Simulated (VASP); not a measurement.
## GW-BSE spectrum of BAs

Aim: the optical spectrum of BAs with the electron-hole interaction. The cell is of the zinc-blende type, one of the forms listed for this formula. The start is a cell from a database of measured crystal structures.

Calculated with VASP 6.6.1; BSE on G0W0 on PBE; plane waves and PAW (B_GW, As_GW), in the first sound run; inputs show where later runs differ.

## (1) The starting structure

The structure is cubic, space group F-43m (No. 216). The conventional cell has a = 4.777 Å, b = 4.777 Å, c = 4.777 Å, α = 90.00°, β = 90.00°, γ = 90.00°. B has 4 As at 2.07 Å nearest. Nearest to As lie 4 B at 2.07 Å. Farther neighbours are not listed.

Coordinates:

```cif
data_structure
_symmetry_space_group_name_H-M 'P 1'
_symmetry_Int_Tables_number 1
_cell_length_a 3.3778
_cell_length_b 3.3778
_cell_length_c 3.3778
_cell_angle_alpha 60.000
_cell_angle_beta 60.000
_cell_angle_gamma 60.000
_cell_volume 27.25
loop_
_atom_site_label
_atom_site_type_symbol
_atom_site_fract_x
_atom_site_fract_y
_atom_site_fract_z
_atom_site_occupancy
B1 B 0.00000 0.00000 0.00000 1
As2 As 0.25000 0.25000 0.25000 1
```

## (2) BSE, Tamm-Dancoff

The Bethe-Salpeter equation adds the screened attraction of electron and hole to the quasiparticle pairs; ANTIRES = 0 leaves out the coupling to antiresonant pairs.

Input file INCAR:

```
SYSTEM = BAs
PREC = Accurate
ENCUT = 340
ISMEAR = 0
SIGMA = 0.01
LREAL = .FALSE.
GGA = PE
NBANDS = 64
ALGO = BSE
NBANDSO = 4
NBANDSV = 4
OMEGAMAX = 25
NEDOS = 1000
CSHIFT = 0.1
PRECFOCK = Fast
LWAVE = .FALSE.
LCHARG = .FALSE.
ENCUTGW = 100
ANTIRES = 0
```

Input file POSCAR:

```
BAs
1.0
    0.0000000000      2.3885000000      2.3885000000
    2.3885000000      0.0000000000      2.3885000000
    2.3885000000      2.3885000000      0.0000000000
B As
1 1
Direct
    0.0000000000      0.0000000000      0.0000000000
    0.2500000000      0.2500000000      0.2500000000
```

Input file KPOINTS:

```
Automatic mesh
0
Gamma
8 8 8
0 0 0
```

The projector-augmented-wave data sets are B_GW and As_GW (PBE family, release 64).

Started as:

```console
> mpirun -np 8 vasp_std
```

The program printed:

```text
[banner, memory and clock lines left out]
running    8 mpi-ranks, on    1 nodes
 distrk:  each k-point on    8 cores,    1 groups
 distr:  one band on    1 cores,    8 groups

 POSCAR found type information on POSCAR B As
 POSCAR found :  2 types and       2 ions
|                                                                             |
|           W    W    AA    RRRRR   N    N  II  N    N   GGGG   !!!           |
|           W    W   A  A   R    R  NN   N  II  NN   N  G    G  !!!           |
|           W    W  A    A  R    R  N N  N  II  N N  N  G       !!!           |
|           W WW W  AAAAAA  RRRRR   N  N N  II  N  N N  G  GGG   !            |
|           WW  WW  A    A  R   R   N   NN  II  N   NN  G    G                |
|           W    W  A    A  R    R  N    N  II  N    N   GGGG   !!!           |
|                                                                             |
|     For optimal performance we recommend to set                             |
|       NCORE = 2 up to number-of-cores-per-socket                            |
|     NCORE specifies how many cores store one orbital (NPAR=cpu/NCORE).      |
|     This setting can greatly improve the performance of VASP for DFT.       |
|     The default, NCORE=1 might be grossly inefficient on modern             |
|     multi-core architectures or massively parallel machines. Do your        |
|     Unfortunately you need to use the default for GW and RPA                |
|     calculations (for HF NCORE is supported but not extensively tested      |
|     yet).                                                                   |
|                                                                             |

|                                                                             |
|           W    W    AA    RRRRR   N    N  II  N    N   GGGG   !!!           |
|           W    W   A  A   R    R  NN   N  II  NN   N  G    G  !!!           |
|           W    W  A    A  R    R  N N  N  II  N N  N  G       !!!           |
|           W WW W  AAAAAA  RRRRR   N  N N  II  N  N N  G  GGG   !            |
|           WW  WW  A    A  R   R   N   NN  II  N   NN  G    G                |
|           W    W  A    A  R    R  N    N  II  N    N   GGGG   !!!           |
|                                                                             |
|     The default for ENCUTGWSOFT is different in this version of VASP.       |
|     please manually set ENCUTGWSOFT =100 in the INCAR file.                 |
|                                                                             |

 LDA part: xc-table for (Slater+PW92), standard interpolation
 found WAVECAR, reading the header
 POSCAR, INCAR and KPOINTS ok, starting setup
 FFT: planning ... GRIDC
 FFT: planning ... GRID_SOFT
 FFT: planning ... GRID
 reading WAVECAR
 the WAVECAR file was read successfully
 initial charge from wavefunction
 available memory per node:     84.74 GB, setting MAXMEM to     86772

 The Fermi energy was updated, please check that it is located mid-gap
 values below the HOMO (VB) or above the LUMO (CB) will cause erroneous energies
 E-fermi :   6.6971

 the WAVEDER file was read successfully
 responsefunction array rank=      72

 min. memory requirement per mpi rank    100.1 MB, per node    801.1 MB

 Doing            0  frequencies on each core in blocks of            0
 Found all WFULLXXXX.tmp files
 reading now WFULL0001.tmp
 reading now WFULL0002.tmp
 reading now WFULL0003.tmp
 reading now WFULL0004.tmp
 reading now WFULL0005.tmp
 reading now WFULL0006.tmp
 reading now WFULL0007.tmp
 reading now WFULL0008.tmp
 reading now WFULL0009.tmp
 reading now WFULL0010.tmp
 reading now WFULL0011.tmp
 reading now WFULL0012.tmp
 reading now WFULL0013.tmp
 reading now WFULL0014.tmp
 reading now WFULL0015.tmp
 reading now WFULL0016.tmp
 reading now WFULL0017.tmp
 reading now WFULL0018.tmp
 reading now WFULL0019.tmp
 reading now WFULL0020.tmp
 reading now WFULL0021.tmp
 reading now WFULL0022.tmp
 reading now WFULL0023.tmp
 reading now WFULL0024.tmp
 reading now WFULL0025.tmp
 reading now WFULL0026.tmp
 reading now WFULL0027.tmp
 reading now WFULL0028.tmp
 reading now WFULL0029.tmp
 parallelization over k-points
 Using distributed matrix
 Using distributed eigensolver
 allocating two-electron 4 orbital integral table    4    4    4    4
 BSE setting up matrix
 available memory per node:     84.52 GB, setting MAXMEM to     86545
 Calculate matrix elements of the BSE Hamiltonian:
 Workload is divided into blocks of two-electron 4 orbital integrals computed in
  parallel.
 Each block/integral has dimensions  of (   4,   4,   4,   4) orbitals
 Total number of blocks/integrals:               131328
 Number of spins:                                     1
 Number of kpoints:                                 512
 Spin channel:                                        1
  Number of blocks of unoccupied bands:               1
  Number of blocks of occupied bands:                 1
 Number of rows/columns of blocks:                  512

                                                        Time (sec)
               Integrals                 Ranks       Real         CPU
  [         1 -       4096/    131328]     8         2.07        0.00
  [      4097 -       8192/    131328]     8         3.91        0.00
  [      8193 -      12288/    131328]     8         5.76        0.00
  [     12289 -      16384/    131328]     8         8.09        0.00
  [     16385 -      20480/    131328]     8        11.82        0.00
  [     20481 -      24576/    131328]     8        15.58        0.00
  [     24577 -      28672/    131328]     8        18.87        0.00
  [     28673 -      32768/    131328]     8        21.62        0.00
  [     32769 -      36864/    131328]     8        23.40        0.00
  [     36865 -      40960/    131328]     8        26.94        0.00
  [     40961 -      45056/    131328]     8        30.74        0.00
  [     45057 -      49152/    131328]     8        34.46        0.00
  [     49153 -      53248/    131328]     8        38.09        0.00
  [     53249 -      57344/    131328]     8        41.52        0.00
  [     57345 -      61440/    131328]     8        44.95        0.00
  [     61441 -      65536/    131328]     8        48.38        0.00
  [     65537 -      69632/    131328]     8        51.49        0.00
  [     69633 -      73728/    131328]     8        53.59        0.00
  [     73729 -      77824/    131328]     8        55.62        0.00
  [     77825 -      81920/    131328]     8        57.82        0.00
  [     81921 -      86016/    131328]     8        60.08        0.00
  [     86017 -      90112/    131328]     8        62.24        0.00
  [     90113 -      94208/    131328]     8        64.73        0.00
  [     94209 -      98304/    131328]     8        68.18        0.00
  [     98305 -     102400/    131328]     8        71.74        0.00
  [    102401 -     106496/    131328]     8        75.43        0.00
  [    106497 -     110592/    131328]     8        79.33        0.00
  [    110593 -     114688/    131328]     8        83.13        0.00
  [    114689 -     118784/    131328]     8        87.01        0.00
  [    118785 -     122880/    131328]     8        90.68        0.00
  [    122881 -     126976/    131328]     8        94.25        0.00
  [    126977 -     131072/    131328]     8        97.94        0.00
  [    131073 -     131328/    131328]     8        98.23        0.00

 BSE redistributing all elements
 BSE diagonalizing matrix PDSYEVX_ZHEEVX_DESC
 BSE calculating oscillator strength
```

The job ended after 3.4 min (8 MPI ranks of AMD EPYC 7R43, shared host; peak memory 5 GiB; 27 min of CPU time).

Lines that name or quote the potential files are left out of all logs, and their timing lines are given in words.

From OUTCAR (step 2):

```text
ion  position               nearest neighbor table
   1  0.000  0.000  0.000-   2 2.07   2 2.07   2 2.07   2 2.07
   2  0.250  0.250  0.250-   1 2.07   1 2.07   1 2.07   1 2.07

  LATTYP: Found a face centered cubic cell.
 ALAT       =     4.7770000000

 Subroutine GETGRP returns: Found 24 space group operations
 (whereof 24 operations were pure point group operations)

The static configuration has the point symmetry T_d .

 Found     29 irreducible k-points:

   k-points           NKPTS =     29   k-points in BZ     NKDIM =    512   number of bands    NBANDS=     64

   dimension x,y,z NGX =    20 NGY =   20 NGZ =   20
   dimension x,y,z NGXF=    40 NGYF=   40 NGZF=   40

   ENCUT  =  340.0 eV  24.99 Ry    5.00 a.u.   5.08  5.08  5.08*2*pi/ulx,y,z

   NELECT =       8.0000    total number of electrons

  energy-cutoff  :      340.00
  volume of cell :       27.25
      direct lattice vectors                 reciprocal lattice vectors
     0.000000000  2.388500000  2.388500000    -0.209336404  0.209336404  0.209336404
     2.388500000  0.000000000  2.388500000     0.209336404 -0.209336404  0.209336404
     2.388500000  2.388500000  0.000000000     0.209336404  0.209336404 -0.209336404

 k-points in reciprocal lattice and weights: Automatic mesh
   0.00000000  0.00000000  0.00000000       0.002
   0.12500000  0.00000000  0.00000000       0.016
   0.25000000  0.00000000  0.00000000       0.016
   0.37500000  0.00000000  0.00000000       0.016
   0.50000000  0.00000000  0.00000000       0.008
   0.12500000  0.12500000  0.00000000       0.012
   0.25000000  0.12500000  0.00000000       0.047
   0.37500000  0.12500000  0.00000000       0.047
   0.50000000  0.12500000  0.00000000       0.047
[...]
-0.37500000  0.50000000  0.12500000       0.023
  -0.25000000  0.50000000  0.25000000       0.012

 E-fermi :   6.6971
```

This step gave:

- lowest excitation: 3.851 eV
- direct gap less the lowest excitation: 0.1843 eV

The imaginary dielectric function, xx has structure finer than the step of the table below, so its rows give means over 0.5 eV, whole bins alone (the curve runs from 0 to 25 eV). Peaks (eV: height): 4.80: 41.1, 5.88: 43.1, 7.13: 11.3, 8.06: 10.9.

From 4 filled and 4 empty bands alone, without any pair above OMEGAMAX = 25 eV, so strength is missing wherever others contribute; lines are broadened by CSHIFT, which also makes the tail under the first line. Table of imaginary dielectric function, xx by photon energy; means over each step:

| photon energy (eV) | imaginary dielectric function, xx |
| --- | --- |
| 0.5 | 0.0321 |
| 1.0 | 0.0683 |
| 1.5 | 0.114 |
| 2.0 | 0.180 |
| 2.5 | 0.288 |
| 3.0 | 0.515 |
| 3.5 | 1.59 |
| 4.0 | 6.66 |
| 4.5 | 17.0 |
| 5.0 | 29.6 |
| 5.5 | 29.1 |
| 6.0 | 27.3 |
| 6.5 | 6.15 |
| 7.0 | 8.33 |
| 7.5 | 6.98 |
| 8.0 | 9.39 |
| 8.5 | 6.15 |
| 9.0 | 3.51 |
| 9.5 | 1.55 |
| 10.0 | 1.32 |
| 10.5 | 1.26 |
| 11.0 | 0.855 |
| 11.5 | 1.05 |
| 12.0 | 1.35 |
| 12.5 | 0.611 |
| 13.0 | 0.779 |
| 13.5 | 0.695 |
| 14.0 | 0.273 |
| 14.5 | 0.488 |
| 15.0 | 0.273 |
| 15.5 | 0.300 |
| 16.0 | 0.320 |
| 16.5 | 0.155 |
| 17.0 | 0.124 |
| 17.5 | 0.172 |
| 18.0 | 0.197 |
| 18.5 | 0.182 |
| 19.0 | 0.156 |
| 19.5 | 0.136 |
| 20.0 | 0.137 |
| 20.5 | 0.106 |
| 21.0 | 0.0716 |
| 21.5 | 0.111 |
| 22.0 | 0.0684 |
| 22.5 | 0.0483 |
| 23.0 | 0.0246 |
| 23.5 | 0.0149 |
| 24.0 | 0.00812 |
| 24.5 | 0.00687 |

Some of the lowest 40 states alone, with states under 2.5 meV apart joined, scaled to the strongest line shown. Exciton lines, with heights relative to the strongest:

| position (eV) | lines merged | oscillator strength |
| --- | --- | --- |
| 3.852 | 6 | 46 |
| 3.857 | 2 | 0.0 |
| 3.861 | 1 | 0.0 |
| 4.298 | 6 | 100 |
| 4.307 | 6 | 0.1 |
| 4.456 | 3 | 84 |
| 4.459 | 5 | 0.0 |
| 4.468 | 8 | 5.2 |

The lowest excitation lies at 3.851 eV, -184 meV against the direct gap of these orbitals. No second mesh in this session tests these energies, peaks and heights.

## (3) Without the electron-hole attraction

This step: BSE on G0W0 on PBE, without the electron-hole attraction; plane waves and PAW (B_GW, As_GW) (VASP 6.6.1).

LADDER = .FALSE. removes the attraction and keeps the local fields, which shows what the attraction does.

INCAR: that of step 2 with these lines changed.

```diff
@@ -19 +19,2 @@
 ANTIRES = 0
+LADDER = .FALSE.
```

POSCAR is that of step 2.

KPOINTS is that of step 2.

Started as:

```console
> mpirun -np 8 vasp_std
```

The program printed:

```text
[banner, memory and clock lines left out]
 LDA part: xc-table for (Slater+PW92), standard interpolation
 found WAVECAR, reading the header
 POSCAR, INCAR and KPOINTS ok, starting setup
 FFT: planning ... GRIDC
 FFT: planning ... GRID_SOFT
 FFT: planning ... GRID
 reading WAVECAR
 the WAVECAR file was read successfully
 initial charge from wavefunction
 available memory per node:     79.30 GB, setting MAXMEM to     81204

 Doing            0  frequencies on each core in blocks of            0
 parallelization over k-points
 Using distributed matrix
 Using distributed eigensolver
 allocating two-electron 4 orbital integral table    4    4    4    4
 BSE setting up matrix
 available memory per node:     79.13 GB, setting MAXMEM to     81026
 Calculate matrix elements of the BSE Hamiltonian:
 Workload is divided into blocks of two-electron 4 orbital integrals computed in
  parallel.
 Each block/integral has dimensions  of (   4,   4,   4,   4) orbitals
 Total number of blocks/integrals:               131328
 Number of spins:                                     1
 Number of kpoints:                                 512
 Spin channel:                                        1
  Number of blocks of unoccupied bands:               1
  Number of blocks of occupied bands:                 1
 Number of rows/columns of blocks:                  512

                                                        Time (sec)
               Integrals                 Ranks       Real         CPU
  [         1 -       4096/    131328]     8         1.15        0.00
  [      4097 -       8192/    131328]     8         2.31        0.00
  [      8193 -      12288/    131328]     8         3.74        0.00
  [     12289 -      16384/    131328]     8         5.12        0.00
  [     16385 -      20480/    131328]     8         6.38        0.00
  [     20481 -      24576/    131328]     8         7.60        0.00
  [     24577 -      28672/    131328]     8         8.79        0.00
  [     28673 -      32768/    131328]     8         9.97        0.00
  [     32769 -      36864/    131328]     8        11.15        0.00
  [     36865 -      40960/    131328]     8        12.32        0.00
  [     40961 -      45056/    131328]     8        13.54        0.00
  [     45057 -      49152/    131328]     8        14.72        0.00
  [     49153 -      53248/    131328]     8        15.91        0.00
  [     53249 -      57344/    131328]     8        17.09        0.00
  [     57345 -      61440/    131328]     8        18.22        0.00
  [     61441 -      65536/    131328]     8        19.33        0.00
  [     65537 -      69632/    131328]     8        20.51        0.00
  [     69633 -      73728/    131328]     8        21.70        0.00
  [     73729 -      77824/    131328]     8        23.03        0.00
  [     77825 -      81920/    131328]     8        24.26        0.00
  [     81921 -      86016/    131328]     8        25.44        0.00
  [     86017 -      90112/    131328]     8        26.58        0.00
  [     90113 -      94208/    131328]     8        27.87        0.00
  [     94209 -      98304/    131328]     8        29.07        0.00
  [     98305 -     102400/    131328]     8        30.35        0.00
  [    102401 -     106496/    131328]     8        31.70        0.00
  [    106497 -     110592/    131328]     8        33.02        0.00
  [    110593 -     114688/    131328]     8        34.21        0.00
  [    114689 -     118784/    131328]     8        35.46        0.00
  [    118785 -     122880/    131328]     8        36.80        0.00
  [    122881 -     126976/    131328]     8        38.11        0.00
  [    126977 -     131072/    131328]     8        39.54        0.00
  [    131073 -     131328/    131328]     8        39.70        0.00

[... 7 parts as in an earlier step ...]
```

Run time: 2.4 min. Hardware: 8 MPI ranks; peak memory 4.7 GiB; 19 min of CPU time.

OUTCAR, selected parts (step 3):

```text
The static configuration has the point symmetry T_d .

 Found     29 irreducible k-points:

   NELECT =       8.0000    total number of electrons

 E-fermi :   6.6971

[... 8 parts as in an earlier step ...]
```

This step gave:

| Property | Result |
| --- | --- |
| lowest excitation | 4.037 eV |

The imaginary dielectric function, xx has structure finer than the step of the table below, so its rows give means over 0.5 eV, whole bins alone (the curve runs from 0 to 25 eV). Peaks (eV: height): 5.26: 19.3, 6.31: 52.7, 7.43: 13.9, 8.71: 18.1.

From 4 filled and 4 empty bands alone, without any pair above OMEGAMAX = 25 eV, so strength is missing wherever others contribute; lines are broadened by CSHIFT, which also makes the tail under the first line. The imaginary dielectric function, xx by photon energy; means over each step:

| photon energy (eV) | imaginary dielectric function, xx |
| --- | --- |
| 0.5 | 0.0199 |
| 1.0 | 0.0418 |
| 1.5 | 0.0681 |
| 2.0 | 0.103 |
| 2.5 | 0.155 |
| 3.0 | 0.247 |
| 3.5 | 0.490 |
| 4.0 | 2.22 |
| 4.5 | 5.99 |
| 5.0 | 12.1 |
| 5.5 | 14.2 |
| 6.0 | 22.4 |
| 6.5 | 27.4 |
| 7.0 | 7.54 |
| 7.5 | 10.2 |
| 8.0 | 8.57 |
| 8.5 | 14.0 |
| 9.0 | 10.6 |
| 9.5 | 7.34 |
| 10.0 | 2.74 |
| 10.5 | 2.25 |
| 11.0 | 1.81 |
| 11.5 | 1.47 |
| 12.0 | 1.86 |
| 12.5 | 2.26 |
| 13.0 | 1.15 |
| 13.5 | 1.86 |
| 14.0 | 0.969 |
| 14.5 | 0.773 |
| 15.0 | 0.805 |
| 15.5 | 0.494 |
| 16.0 | 0.744 |
| 16.5 | 0.455 |
| 17.0 | 0.227 |
| 17.5 | 0.208 |
| 18.0 | 0.300 |
| 18.5 | 0.319 |
| 19.0 | 0.217 |
| 19.5 | 0.206 |
| 20.0 | 0.123 |
| 20.5 | 0.174 |
| 21.0 | 0.176 |
| 21.5 | 0.104 |
| 22.0 | 0.153 |
| 22.5 | 0.167 |
| 23.0 | 0.164 |
| 23.5 | 0.118 |
| 24.0 | 0.0291 |
| 24.5 | 0.0129 |

The lowest excitation lies at 4.037 eV, +185 meV against the Tamm-Dancoff singlet. No second mesh in this session tests these energies, peaks and heights.

[end of part 1 of 2]

[Lines on the potential files, build, host, timing and source positions are cut from VASP's logs without a mark.]

[Logs are printed without paths, hosts, clocks, repeated set-up lines and the standing remarks that a program may print on its own settings, such as how far it seeks lower states.]

[Hosts, paths, dates, database ids (printed as entryN), source tags and the programs' standing remarks are cut or masked in the printed files.]

[Pressures printed for these runs are not shown converged in the cutoff: they can be off by several GPa and have the wrong sign.]

[In band tables of VASP the shares of atoms and orbitals are scaled to a sum of 1 inside the atoms' spheres.]
